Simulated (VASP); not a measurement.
# Ac in VASP: settings compared

Aim: see how the results for Ac move with the level of theory and the settings. Levels: PBEsol, PBE. Tasks: single point.

Everything below comes from runs of VASP 6.6.1. Logs are shortened: lines on timing, memory, paths and dates and some standing lists are left out, and cuts for length are marked.

### Step 1. The cell of the first run

Symmetry: I4/mmm, No. 139, tetragonal system. The conventional cell has a = 3.755 Å, b = 3.755 Å, c = 5.364 Å, α = 90.00°, β = 90.00°, γ = 90.00°. Ac (site symmetry 4/mmm) has 12 Ac at 3.76 to 3.77 Å within 4.9 Å.

### Step 2. Single point, PBEsol

INCAR

```
SYSTEM = Ac
  PREC = Accurate
  ENCUT = 500
  EDIFF = 1E-6
  ISMEAR = -1
  SIGMA = 0.05
  LREAL = .FALSE.
  LASPH = .TRUE.
  NELM = 200
  ALGO = Normal
  ISIF = 2
  LWAVE = .FALSE.
  LCHARG = .FALSE.
  GGA = PS
  NBANDS = 12
  GGA_COMPAT = .FALSE.
  LMAXMIX = 6
```

KPOINTS

```
regular mesh
0
G
  7 7 7
  0 0 0
```

POSCAR

```
Ac
1.0
    0.0000000000      2.6555000000      2.6820550000
    2.6555000000      0.0000000000      2.6820550000
    2.6555000000      2.6555000000      0.0000000000
Ac
1
Direct
    0.0000000000      0.0000000000      0.0000000000
```

Potentials or basis: VASP PAW PBE potentials, release 64 (Ac).

The run is started by

```console
> cat potpaw_PBE.64/Ac/POTCAR > POTCAR
> mpirun -np 1 vasp_std > vasp.out
```

OUTCAR:

```text
SYSTEM = Ac
   PREC = Accurate
   ENCUT = 500
   EDIFF = 1E-6
   ISMEAR = -1
   LREAL = .FALSE.
   LASPH = .TRUE.
   NELM = 200
   ISIF = 2
   GGA = PS

 ion  position               nearest neighbor table
   1  0.000  0.000  0.000-

  LATTYP: Found a body centered tetragonal cell.
 ALAT       =     3.7554441149
 C/A-ratio  =     1.4283556980

  Lattice vectors:

 A1 = (  -2.6555000000,   0.0000000000,   2.6820550000)
 A2 = (   2.6555000000,   0.0000000000,   2.6820550000)
 A3 = (   0.0000000000,   2.6555000000,  -2.6820550000)

Analysis of symmetry for initial positions (statically):
=====================================================================
 Subroutine PRICEL returns:
 Original cell was already a primitive cell.

 Routine SETGRP: Setting up the symmetry group for a
 body centered tetragonal supercell.

 Subroutine GETGRP returns: Found 16 space group operations
 (whereof 16 operations were pure point group operations)
 out of a pool of 16 trial point group operations.

The static configuration has the point symmetry D_4h.

Analysis of symmetry for dynamics (positions and initial velocities):
=====================================================================
 Subroutine PRICEL returns:
 Original cell was already a primitive cell.

 Routine SETGRP: Setting up the symmetry group for a
 body centered tetragonal supercell.

 Subroutine GETGRP returns: Found 16 space group operations
 (whereof 16 operations were pure point group operations)
 out of a pool of 16 trial point group operations.

The dynamic configuration has the point symmetry D_4h.

 Subroutine INISYM returns: Found 16 space group operations
 (whereof 16 operations are pure point group operations),
 and found     1 'primitive' translations

----------------------------------------------------------------------------------------

                                     Primitive cell

  volume of cell :      37.8260

  direct lattice vectors                    reciprocal lattice vectors
     0.000000000  2.655500000  2.682055000    -0.188288458  0.188288458  0.186424216
     2.655500000  0.000000000  2.682055000     0.188288458 -0.188288458  0.186424216
     2.655500000  2.655500000  0.000000000     0.188288458  0.188288458 -0.186424216

  length of vectors
     3.774268045  3.774268045  3.755444115     0.325052419  0.325052419  0.325052419

  position of ions in fractional coordinates (direct lattice)
     0.000000000  0.000000000  0.000000000

  ion indices of the primitive-cell ions
   primitive index   ion index
                 1           1

----------------------------------------------------------------------------------------

 KPOINTS: regular mesh

Automatic generation of k-mesh.
 Grid dimensions read from file:
 generate k-points for:    7    7    7

 Generating k-lattice:

  Cartesian coordinates                     Fractional coordinates (reciprocal lattice)
    -0.026898351  0.026898351  0.026632031     0.142857143  0.000000000  0.000000000
     0.026898351 -0.026898351  0.026632031     0.000000000  0.142857143  0.000000000
     0.026898351  0.026898351 -0.026632031     0.000000000  0.000000000  0.142857143

  Length of vectors
     0.046436060  0.046436060  0.046436060

  Shift w.r.t. Gamma in fractional coordinates (k-lattice)
     0.000000000  0.000000000  0.000000000

 Subroutine IBZKPT returns following result:
 ===========================================

 Found     40 irreducible k-points:

 Following reciprocal coordinates:
            Coordinates               Weight
  0.000000  0.000000  0.000000      1.000000
  0.142857  0.000000  0.000000      8.000000
  0.285714  0.000000  0.000000      8.000000
  0.428571 -0.000000  0.000000      8.000000
  0.142857  0.142857  0.000000      2.000000
  0.285714  0.142857  0.000000      8.000000
[... 16 lines left out ...]
  0.428571  0.285714  0.142857      8.000000
 -0.428571  0.285714  0.142857     16.000000
 [... further k-points ...]
   k-points           NKPTS =     40   k-points in BZ     NKDIM =     40   number of bands    NBANDS=     12
   number of dos      NEDOS =    301   number of ions     NIONS =      1
   total plane-waves  NPLWV =  21952
   dimension x,y,z NGX =    28 NGY =   28 NGZ =   28
   dimension x,y,z NGXF=    56 NGYF=   56 NGZF=   56
   ions per type =               1
   NGX,Y,Z   is equivalent  to a cutoff of  12.33, 12.33, 12.40 a.u.
   NGXF,Y,Z  is equivalent  to a cutoff of  24.67, 24.67, 24.79 a.u.
 SYSTEM =  Ac
   PREC   = accura    normal or accurate (medium, high low for compatibility)
   ISTART =      0    job   : 0-new  1-cont  2-samecut
   ICHARG =      2    charge: 1-file 2-atom 10-const
   ISPIN  =      1    spin polarized calculation?
   LNONCOLLINEAR =      F non collinear calculations
   LSORBIT =      F    spin-orbit coupling
   LASPH  =      T    aspherical Exc in radial PAW
   ENCUT  =  500.0 eV  36.75 Ry    6.06 a.u.   6.88  6.88  6.85*2*pi/ulx,y,z
   NELM   =    200;   NELMIN=  2; NELMDL= -5     # of ELM steps
   EDIFF  = 0.1E-05   stopping-criterion for ELM
   LREAL  =      F    real-space projection
   EDIFFG = 0.1E-04   stopping-criterion for IOM
   NSW    =      0    number of steps for IOM
   IBRION =     -1    ionic relax: 0-MD 1-quasi-New 2-CG
   NFREE  =      0    steps in history (QN), initial steepest desc. (CG)
   ISIF   =      2    stress and relaxation
   ISYM   =      2    0-nonsym 1-usesym 2-fastsym
   POTIM  = 0.5000    time-step for ionic-motion
   TEBEG  =    0.0;   TEEND  =   0.0 temperature during run
   PSTRESS=    0.0 pullay stress
   NELECT =      11.0000    total number of electrons
   NUPDOWN=      -1.0000    fix difference up-down
   EMIN   =  10.00;   EMAX   =-10.00  energy-range for DOS
   EFERMI =   0.00;   METHOD = LEGACY
   ISMEAR =    -1;   SIGMA  =   0.05  broadening in eV -4-tet -1-fermi 0-gaus
   EFERMI_NEDOS =   21; number of points for ismear=-14 and -15
   IALGO  =     38    algorithm
   IMIX   =      4    mixing-type and parameters
     AMIX     =   0.40;   BMIX     =  1.00
     AMIX_MAG =   1.60;   BMIX_MAG =  1.00
  volume/ion in A,a.u.               =      37.83       255.26
  Fermi-wavevector in a.u.,A,eV,Ry     =   1.084615  2.049625 16.005755  1.176390
  Thomas-Fermi vector in A             =   2.220709
   LORBIT       =      0    0 simple, 1 ext, 2 COOP (PROOUT), +10 PAW based schemes
   GGA     = PS    functional components
   LHFCALC =     F    Hartree Fock is set to
   AEXX    =    0.0000 exact exchange contribution
   IVDW    =     0    specifies the selected vdW correction
   LEPSILON=     F    determine dielectric tensor
   LRPA    =     F    only Hartree local field effects (RPA)
 non-spin polarized calculation
  energy-cutoff  :      500.00
  volume of cell :       37.83
 maximum number of plane-waves:       971
   NGX = 13   NGY = 13   NGZ = 13

 number of electron      11.0000001 magnetization

 Free energy of the ion-electron system (eV)
  ---------------------------------------------------
  ext. energy  EPLUGINS =         0.00000000
  ---------------------------------------------------
  free energy    TOTEN  =        -4.49524442 eV

  energy without entropy =       -4.48664522  energy(sigma->0) =       -4.49094482

 E-fermi :   7.4462     XC(G=0): -10.2439

 val. band max:        7.3666162676   @ k =   0.2857   0.1429   0.0000
 cond. band min:       7.4825883317   @ k =  -0.4286  -0.0000   0.2857
 fundamental gap:      0.1159720641
 Fermi energy:         7.4461668534

 k-point     1 :       0.0000    0.0000    0.0000
  band No.  band energies     occupation
      1     -27.8873      2.00000
      2      -6.6566      2.00000
      3      -6.6505      2.00000
      4      -6.6505      2.00000
      5       3.1402      2.00000
      6       9.0583      0.00000
      7       9.1564      0.00000
      8       9.1564      0.00000
      9       9.9309      0.00000
     10      11.5679      0.00000
     11      11.6568      0.00000
     12      11.6568      0.00000

 k-point     2 :       0.1429    0.0000    0.0000
  band No.  band energies     occupation
      1     -27.8522      2.00000
      2      -7.1383      2.00000
      3      -6.7110      2.00000
      4      -6.7013      2.00000
      5       3.8980      2.00000
      6       8.1981      0.00000
      7       9.2745      0.00000
      8       9.3495      0.00000
      9      10.8880      0.00000
     10      10.9686      0.00000
     11      11.0150      0.00000
     12      11.6703      0.00000

 k-point     3 :       0.2857    0.0000    0.0000
  band No.  band energies     occupation
      1     -27.7721      2.00000
      2      -8.0586      2.00000
      3      -6.8342      2.00000
      4      -6.8125      2.00000
      5       4.9739      2.00000
      6       8.3899      0.00000
      7       9.1644      0.00000
      8       9.2797      0.00000
      9      10.4519      0.00000
     10      11.0639      0.00000
     11      11.0938      0.00000
     12      13.0159      0.00000
[... 286 lines left out ...]
 k-point    23 :       0.4286    0.2857    0.1429
  band No.  band energies     occupation
      1     -27.7168      2.00000
      2      -8.1501      2.00000
      3      -7.3541      2.00000
      4      -7.0139      2.00000
      5       6.2969      2.00000
      6       7.1358      1.99598
      7       7.8423      0.00072
      8      10.5428      0.00000
      9      10.6770      0.00000
     10      12.1019      0.00000
     11      12.5270      0.00000
     12      12.8619      0.00000

 k-point    24 :      -0.4286    0.2857    0.1429
  band No.  band energies     occupation
      1     -27.6668      2.00000
      2      -8.3932      2.00000
      3      -7.6272      2.00000
      4      -7.1526      2.00000
      5       6.6792      2.00000
      6       7.1054      1.99781
      7       8.4957      0.00000
      8      10.1909      0.00000
      9      11.2356      0.00000
     10      11.8371      0.00000
     11      12.4865      0.00000
     12      13.4253      0.00000

 [... further k-points ...]
[... 5 lines left out ...]
  --------------------------------------------------------------------------------------
  -------------------------------------------------------------------------------------
  Total        0.7283424      0.7283424      0.6386539      0.0000000      0.0000000      0.0000000
  in kB       30.8500519     30.8500519     27.0511594      0.0000000      0.0000000      0.0000000
  external PRESSURE =      29.5837544 kB  Pullay stress =       0.0000000 kB

 VOLUME and BASIS-vectors are now :
 -----------------------------------------------------------------------------
  energy-cutoff  :      500.00
  volume of cell :       37.83
      direct lattice vectors                 reciprocal lattice vectors
     0.000000000  2.655500000  2.682055000    -0.188288458  0.188288458  0.186424216
     2.655500000  0.000000000  2.682055000     0.188288458 -0.188288458  0.186424216
     2.655500000  2.655500000  0.000000000     0.188288458  0.188288458 -0.186424216

 POSITION                                       TOTAL-FORCE (eV/Angst)
 -----------------------------------------------------------------------------------
      0.00000      0.00000      0.00000        -0.000000     -0.000000      0.000000
 -----------------------------------------------------------------------------------
    total drift:                                0.000000      0.000000      0.000000

  FREE ENERGIE OF THE ION-ELECTRON SYSTEM (eV)
  ---------------------------------------------------
  free  energy   TOTEN  =        -4.4952444233 eV

  energy  without entropy=       -4.4866452192  energy(sigma->0) =       -4.49094482
```

Run time: 16 s. Hardware: 1 thread of Intel Xeon Platinum 8375C at 2.90GHz (Ice Lake), shared host; peak memory 0.17 GiB.

What came out:

* Free energy: -4.4952 eV
* Pressure: 3.0 GPa

Levels at points of the mesh, in eV from the Fermi level:
```csv
k point,band 2,band 3,band 4,band 5,band 6,band 7,band 8,band 9
"(0.00, 0.00, 0.00)",-14.10,-14.10,-14.10,-4.31,1.61,1.71,1.71,2.48
```

Caveat: the PAW data sets were made with another functional, which shifts forces and pressure a little; spin-orbit coupling is left out, which moves the levels of the heavy elements.

### Step 3. Single point, PBEsol

This run uses another cell than the first one, of 38.20 Å³/atom, 1.010 times its volume.

INCAR

```
ALGO = Normal
EDIFF = 1E-6
ENCUT = 500
GGA = PS
GGA_COMPAT = False
ISIF = 2
ISMEAR = -1
LASPH = True
LCHARG = False
LMAXMIX = 6
LREAL = False
LWAVE = False
NBANDS = 12
NELM = 200
PREC = Accurate
SIGMA = 0.05
```

KPOINTS

```
k-points
0
Gamma
  7 7 7
```

POSCAR

```
Ac
1.0
    0.0000000000      2.6555000000      2.7086100000
    2.6555000000      0.0000000000      2.7086100000
    2.6555000000      2.6555000000      0.0000000000
Ac
1
Direct
    0.0000000000      0.0000000000      0.0000000000
```

Potentials or basis: VASP PAW PBE potentials, release 64 (Ac).

The run is started by

```console
> cat potpaw_PBE.64/Ac/POTCAR > POTCAR
> mpirun -np 1 vasp_std > vasp.out
```

Run time: 14 s. Hardware: 1 thread of Intel Xeon Platinum 8375C at 2.90GHz (Ice Lake), shared host; peak memory 0.17 GiB.

It converged, with:

```
Free energy : -4.5009 eV
Pressure    : 2.6 GPa
```

Stress tensor (GPa, compression positive):
```
2.87 0.00 0.00
0.00 2.87 0.00
0.00 0.00 2.13
```

Levels at points of the mesh, in eV from the Fermi level:
| k point | band 3 | band 4 | band 5 | band 6 | band 7 | band 8 |
| --- | --- | --- | --- | --- | --- | --- |
| (0.00, 0.00, 0.00) | -14.12 | -14.12 | -4.30 | 1.55 | 1.74 | 1.74 |

Caveat: the PAW data sets were made with another functional, which shifts forces and pressure a little; spin-orbit coupling is left out, which moves the levels of the heavy elements.

(Continued in part 2 of 2.)
